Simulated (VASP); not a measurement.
# SrCd (P1) in VASP: notebook

Runs on SrCd. Level: PBEsol. Tasks: single point.

Program: VASP 6.6.1. These are calculated values, not measurements. Logs are shortened: lines on timing, memory, paths and dates and some standing lists are left out, and cuts for length are marked.

**1. The cell of the first run**

The typed cell holds 4 atoms: a = 8.071 Å, b = 4.036 Å, c = 4.036 Å, α = 90.00°, β = 90.00°, γ = 90.00°.

**2. Single point, PBEsol**

File INCAR:

```
SYSTEM = SrCd
PREC     = Accurate       ! precision mode
ENCUT    = 520            ! plane-wave cutoff, eV
EDIFF    = 1E-7           ! SCF threshold, eV
ISMEAR   = -1             ! smearing method
SIGMA    = 0.08           ! smearing width, eV
LREAL    = .False.        ! projectors in reciprocal space
LASPH    = .True.         ! aspherical terms in the spheres
NELM     = 100            ! most SCF steps
ALGO     = Normal         ! electronic algorithm
ISIF     = 2              ! what is computed and relaxed
LWAVE    = .False.        ! write WAVECAR
LCHARG   = .False.        ! write CHGCAR
GGA      = PS             ! functional
NBANDS   = 30             ! bands
```

File KPOINTS:

```
Automatic mesh
0
Gamma
  3 5 5
  0 0 0
```

File POSCAR:

```
SrCd
1.0
    8.0712599400      0.0000000000      0.0000000000
    0.0000000000      4.0356299700      0.0000000000
    0.0000000000      0.0000000000      4.0356299700
Sr Cd
2 2
Direct
    0.2460374235      0.5080728449      0.4810624399
    0.7534720781      0.5200613078      0.4728743751
    0.0033489195     -0.0064852328      0.0041824945
    0.4970333046     -0.0154436855      0.0317209459
```

Potentials or basis: VASP PAW PBE potentials, release 64 (Sr_sv, Cd).

Started as:

```sh
cat potpaw_PBE.64/Sr_sv/POTCAR potpaw_PBE.64/Cd/POTCAR > POTCAR
mpirun -np 1 vasp_std > vasp.out
```

OUTCAR:

```text
SYSTEM = SrCd
   PREC = Accurate
   ENCUT = 520
   EDIFF = 1E-7
   ISMEAR = -1
   LREAL = .False.
   LASPH = .True.
   NELM = 100
   ISIF = 2
   GGA = PS

 ion  position               nearest neighbor table
   1  0.246  0.508  0.481-   4 3.33   3 3.37   3 3.44   4 3.44   3 3.48   3 3.55   4 3.57   4 3.68
                             2 3.98   2 4.10
   2  0.753  0.520  0.473-   4 3.31   3 3.36   4 3.48   3 3.49   3 3.51   4 3.59   3 3.63   4 3.75
                             1 3.98   1 4.10
   3  0.003  0.994  0.004-   2 3.36   1 3.37   1 3.44   1 3.48   2 3.49   2 3.51   1 3.55   2 3.63

   4  0.497  0.985  0.032-   2 3.31   1 3.33   1 3.44   2 3.48   1 3.57   2 3.59   1 3.68   2 3.75

  LATTYP: Found a simple tetragonal cell.
 ALAT       =     4.0356299700
 C/A-ratio  =     2.0000000000

  Lattice vectors:

 A1 = (   0.0000000000,   4.0356299700,   0.0000000000)
 A2 = (   0.0000000000,   0.0000000000,   4.0356299700)
 A3 = (   8.0712599400,   0.0000000000,   0.0000000000)

Analysis of symmetry for initial positions (statically):
=====================================================================
 Subroutine PRICEL returns:
 Original cell was already a primitive cell.

 Routine SETGRP: Setting up the symmetry group for a
 simple tetragonal supercell.

 Subroutine GETGRP returns: Found  1 space group operations
 (whereof  1 operations were pure point group operations)
 out of a pool of 16 trial point group operations.

The static configuration has the point symmetry C_1 .

Analysis of symmetry for dynamics (positions and initial velocities):
=====================================================================
 Subroutine PRICEL returns:
 Original cell was already a primitive cell.

 Routine SETGRP: Setting up the symmetry group for a
 simple tetragonal supercell.

 Subroutine GETGRP returns: Found  1 space group operations
 (whereof  1 operations were pure point group operations)
 out of a pool of 16 trial point group operations.

The dynamic configuration has the point symmetry C_1 .

 Subroutine INISYM returns: Found  1 space group operations
 (whereof  1 operations are pure point group operations),
 and found     1 'primitive' translations

----------------------------------------------------------------------------------------

                                     Primitive cell

  volume of cell :     131.4510

  direct lattice vectors                    reciprocal lattice vectors
     8.071259940  0.000000000  0.000000000     0.123896394  0.000000000  0.000000000
     0.000000000  4.035629970  0.000000000     0.000000000  0.247792788  0.000000000
     0.000000000  0.000000000  4.035629970     0.000000000  0.000000000  0.247792788

  length of vectors
     8.071259940  4.035629970  4.035629970     0.123896394  0.247792788  0.247792788

  position of ions in fractional coordinates (direct lattice)
     0.246037423  0.508072845  0.481062440
     0.753472078  0.520061308  0.472874375
     0.003348919  0.993514767  0.004182495
     0.497033305  0.984556314  0.031720946

  ion indices of the primitive-cell ions
   primitive index   ion index
                 1           1
                 2           2
                 3           3
                 4           4

----------------------------------------------------------------------------------------

 KPOINTS: Automatic mesh

Automatic generation of k-mesh.
 Grid dimensions read from file:
 generate k-points for:    3    5    5

 Generating k-lattice:

  Cartesian coordinates                     Fractional coordinates (reciprocal lattice)
     0.041298798  0.000000000  0.000000000     0.333333333  0.000000000  0.000000000
     0.000000000  0.049558558  0.000000000     0.000000000  0.200000000  0.000000000
     0.000000000  0.000000000  0.049558558     0.000000000  0.000000000  0.200000000

  Length of vectors
     0.041298798  0.049558558  0.049558558

  Shift w.r.t. Gamma in fractional coordinates (k-lattice)
     0.000000000  0.000000000  0.000000000

 Subroutine IBZKPT returns following result:
 ===========================================

 Found     38 irreducible k-points:

 Following reciprocal coordinates:
            Coordinates               Weight
  0.000000  0.000000  0.000000      1.000000
  0.333333  0.000000  0.000000      2.000000
  0.000000  0.200000  0.000000      2.000000
  0.000000  0.000000  0.200000      2.000000
  0.333333  0.200000  0.000000      2.000000
  0.333333  0.000000  0.200000      2.000000
[... 16 lines left out ...]
  0.000000 -0.400000  0.200000      2.000000
  0.000000  0.200000  0.400000      2.000000
 [... further k-points ...]
   k-points           NKPTS =     38   k-points in BZ     NKDIM =     38   number of bands    NBANDS=     30
   number of dos      NEDOS =    301   number of ions     NIONS =      4
   total plane-waves  NPLWV =  54000
   dimension x,y,z NGX =    60 NGY =   30 NGZ =   30
   dimension x,y,z NGXF=   120 NGYF=   60 NGZF=   60
   ions per type =               2   2
   NGX,Y,Z   is equivalent  to a cutoff of  12.36, 12.36, 12.36 a.u.
   NGXF,Y,Z  is equivalent  to a cutoff of  24.72, 24.72, 24.72 a.u.
 SYSTEM =  SrCd
   PREC   = accura    normal or accurate (medium, high low for compatibility)
   ISTART =      0    job   : 0-new  1-cont  2-samecut
   ICHARG =      2    charge: 1-file 2-atom 10-const
   ISPIN  =      1    spin polarized calculation?
   LNONCOLLINEAR =      F non collinear calculations
   LSORBIT =      F    spin-orbit coupling
   LASPH  =      T    aspherical Exc in radial PAW
   ENCUT  =  520.0 eV  38.22 Ry    6.18 a.u.  15.01  7.50  7.50*2*pi/ulx,y,z
   NELM   =    100;   NELMIN=  2; NELMDL= -5     # of ELM steps
   EDIFF  = 0.1E-06   stopping-criterion for ELM
   LREAL  =      F    real-space projection
   EDIFFG = 0.1E-05   stopping-criterion for IOM
   NSW    =      0    number of steps for IOM
   IBRION =     -1    ionic relax: 0-MD 1-quasi-New 2-CG
   NFREE  =      0    steps in history (QN), initial steepest desc. (CG)
   ISIF   =      2    stress and relaxation
   ISYM   =      2    0-nonsym 1-usesym 2-fastsym
   POTIM  = 0.5000    time-step for ionic-motion
   TEBEG  =    0.0;   TEEND  =   0.0 temperature during run
   PSTRESS=    0.0 pullay stress
   NELECT =      44.0000    total number of electrons
   NUPDOWN=      -1.0000    fix difference up-down
   EMIN   =  10.00;   EMAX   =-10.00  energy-range for DOS
   EFERMI =   0.00;   METHOD = LEGACY
   ISMEAR =    -1;   SIGMA  =   0.08  broadening in eV -4-tet -1-fermi 0-gaus
   EFERMI_NEDOS =   21; number of points for ismear=-14 and -15
   IALGO  =     38    algorithm
   IMIX   =      4    mixing-type and parameters
     AMIX     =   0.40;   BMIX     =  1.00
     AMIX_MAG =   1.60;   BMIX_MAG =  1.00
  volume/ion in A,a.u.               =      32.86       221.77
  Fermi-wavevector in a.u.,A,eV,Ry     =   1.136679  2.148011 17.579250  1.292038
  Thomas-Fermi vector in A             =   2.273384
   LORBIT       =      0    0 simple, 1 ext, 2 COOP (PROOUT), +10 PAW based schemes
   GGA     = PS    functional components
   LHFCALC =     F    Hartree Fock is set to
   AEXX    =    0.0000 exact exchange contribution
   IVDW    =     0    specifies the selected vdW correction
   LEPSILON=     F    determine dielectric tensor
   LRPA    =     F    only Hartree local field effects (RPA)
 non-spin polarized calculation
  energy-cutoff  :      520.00
  volume of cell :      131.45
 maximum number of plane-waves:      3591
   NGX = 31   NGY = 15   NGZ = 15

 number of electron      44.0000002 magnetization

 Free energy of the ion-electron system (eV)
  ---------------------------------------------------
  ext. energy  EPLUGINS =         0.00000000
  ---------------------------------------------------
  free energy    TOTEN  =        -7.36384708 eV

  energy without entropy =       -7.31525561  energy(sigma->0) =       -7.33955135

 E-fermi :   2.0315     XC(G=0):  -9.1793

 val. band max:        1.9637528158   @ k =   0.3333  -0.4000   0.4000
 cond. band min:       2.1181156520   @ k =   0.0000  -0.4000   0.4000
 fundamental gap:      0.1543628363
 Fermi energy:         2.0314974765

 k-point     1 :       0.0000    0.0000    0.0000
  band No.  band energies     occupation
      1     -33.7092      2.00000
      2     -33.6687      2.00000
      3     -15.8678      2.00000
      4     -15.6716      2.00000
      5     -15.6650      2.00000
      6     -15.6488      2.00000
[... 22 lines left out ...]
     29       6.1011      0.00000
     30       7.1785      0.00000

 k-point     2 :       0.3333    0.0000    0.0000
  band No.  band energies     occupation
      1     -33.7087      2.00000
      2     -33.6693      2.00000
      3     -15.8175      2.00000
      4     -15.7017      2.00000
      5     -15.6703      2.00000
      6     -15.6636      2.00000
[... 22 lines left out ...]
     29       5.6108      0.00000
     30       6.6676      0.00000

 k-point     3 :       0.0000    0.2000    0.0000
  band No.  band energies     occupation
      1     -33.7055      2.00000
      2     -33.6650      2.00000
      3     -15.8552      2.00000
      4     -15.7418      2.00000
      5     -15.7004      2.00000
      6     -15.6623      2.00000
[... 22 lines left out ...]
     29       5.7263      0.00000
     30       6.6007      0.00000

 k-point     4 :       0.0000    0.0000    0.2000
  band No.  band energies     occupation
      1     -33.7055      2.00000
      2     -33.6650      2.00000
      3     -15.8553      2.00000
      4     -15.7420      2.00000
      5     -15.7004      2.00000
      6     -15.6618      2.00000
[... 616 lines left out ...]
     29       5.8151      0.00000
     30       6.2211      0.00000

 k-point    23 :       0.0000   -0.4000    0.2000
  band No.  band energies     occupation
      1     -33.6959      2.00000
      2     -33.6554      2.00000
      3     -15.8474      2.00000
      4     -15.8266      2.00000
      5     -15.8025      2.00000
      6     -15.7207      2.00000
[... 22 lines left out ...]
     29       5.8001      0.00000
     30       6.2025      0.00000

 k-point    24 :       0.0000    0.2000    0.4000
  band No.  band energies     occupation
      1     -33.6959      2.00000
      2     -33.6554      2.00000
      3     -15.8471      2.00000
      4     -15.8267      2.00000
      5     -15.8022      2.00000
      6     -15.7207      2.00000
[... 22 lines left out ...]
     29       5.8125      0.00000
     30       6.2370      0.00000

 [... further k-points ...]
[... 5 lines left out ...]
  --------------------------------------------------------------------------------------
  -------------------------------------------------------------------------------------
  Total       -0.4453649     -0.8115215     -0.9001069      0.0012428     -0.2047284     -0.0104192
  in kB       -5.4282840     -9.8911463    -10.9708591      0.0151476     -2.4953115     -0.1269937
  external PRESSURE =      -8.7634298 kB  Pullay stress =       0.0000000 kB

 VOLUME and BASIS-vectors are now :
 -----------------------------------------------------------------------------
  energy-cutoff  :      520.00
  volume of cell :      131.45
      direct lattice vectors                 reciprocal lattice vectors
     8.071259940  0.000000000  0.000000000     0.123896394  0.000000000  0.000000000
     0.000000000  4.035629970  0.000000000     0.000000000  0.247792788  0.000000000
     0.000000000  0.000000000  4.035629970     0.000000000  0.000000000  0.247792788

 POSITION                                       TOTAL-FORCE (eV/Angst)
 -----------------------------------------------------------------------------------
      1.98583      2.05039      1.94139         0.090812     -0.142875      0.270201
      6.08147      2.09877      1.90835        -0.066703     -0.227658      0.311437
      0.02703      4.00946      0.01688        -0.035787      0.154657     -0.200594
      4.01169      3.97330      0.12801         0.011678      0.215876     -0.381044
 -----------------------------------------------------------------------------------
    total drift:                                0.000016     -0.000154      0.000390

  FREE ENERGIE OF THE ION-ELECTRON SYSTEM (eV)
  ---------------------------------------------------
  free  energy   TOTEN  =        -7.3638470845 eV

  energy  without entropy=       -7.3152556116  energy(sigma->0) =       -7.33955135
```

Wall time 74 s (1 thread of Intel Xeon 6975P-C (Granite Rapids), shared host); peak memory 0.3 GiB.

What came out:

```
Free energy            : -7.3638 eV
Pressure               : -0.9 GPa
Largest force          : 0.438 eV/Å
Band gap on the k mesh : zero (bands 22 and 23 overlap by 1.76 eV)
```

Forces on the atoms (eV/Å):
```
Sr   0.091 -0.143  0.270
Sr  -0.067 -0.228  0.311
Cd  -0.036  0.155 -0.201
Cd   0.012  0.216 -0.381
```

Levels at points of the mesh, in eV from the Fermi level:
```csv
k point,band 18,band 19,band 20,band 21,band 22,band 23,band 24,band 25,band 26,band 27
"(0.00, 0.00, 0.00)",-8.42,-5.74,-3.58,-2.39,1.27,1.33,1.75,2.24,2.29,3.91
```

Caveat: the PAW data sets were made with another functional, which shifts forces and pressure a little.

**3. Single point, PBEsol**

File INCAR:

```
ALGO = Normal
EDIFF = 1E-6
ENCUT = 520
GGA = PS
ISIF = 2
ISMEAR = -1
LASPH = T
LCHARG = T
LELF = T
LREAL = F
LVHAR = T
LWAVE = F
NBANDS = 30
NELM = 100
PREC = Accurate
SIGMA = 0.08
```

File KPOINTS:

```
k-points
0
Gamma
  3 5 5
```

File POSCAR:

```
SrCd
1.0
    8.0712599400      0.0000000000      0.0000000000
    0.0000000000      4.0356299700      0.0000000000
    0.0000000000      0.0000000000      4.0356299700
Sr Cd
2 2
Direct
    0.2460374235      0.5080728449      0.4810626877
    0.7534720781      0.5200610600      0.4728746228
    0.0033490434     -0.0064852328      0.0041822467
    0.4970333046     -0.0154434377      0.0317206981
```

Potentials or basis: VASP PAW PBE potentials, release 64 (Sr_sv, Cd).

Started as:

```sh
cat potpaw_PBE.64/Sr_sv/POTCAR potpaw_PBE.64/Cd/POTCAR > POTCAR
mpirun -np 1 vasp_std > vasp.out
```

It took 46 s on 1 thread of Intel Xeon 6975P-C (Granite Rapids), shared host; peak memory 0.3 GiB.

It converged, with:

| Property | Result |
| --- | --- |
| Free energy | -7.3638 eV |
| Pressure | -0.9 GPa |
| Largest force | 0.438 eV/Å |
| Band gap on the k mesh | zero (bands 22 and 23 overlap by 1.76 eV) |

Forces on the atoms (eV/Å):
```
Sr   0.091 -0.143  0.270
Sr  -0.067 -0.228  0.311
Cd  -0.036  0.155 -0.201
Cd   0.012  0.216 -0.381
```

Stress tensor (GPa, compression positive):
```
-0.54  0.00 -0.01
 0.00 -0.99 -0.25
-0.01 -0.25 -1.10
```

Levels at points of the mesh, in eV from the Fermi level:
| k point | band 19 | band 20 | band 21 | band 22 | band 23 | band 24 | band 25 | band 26 |
| --- | --- | --- | --- | --- | --- | --- | --- | --- |
| (0.00, 0.00, 0.00) | -5.74 | -3.58 | -2.39 | 1.27 | 1.33 | 1.75 | 2.24 | 2.29 |

Caveat: the PAW data sets were made with another functional, which shifts forces and pressure a little.
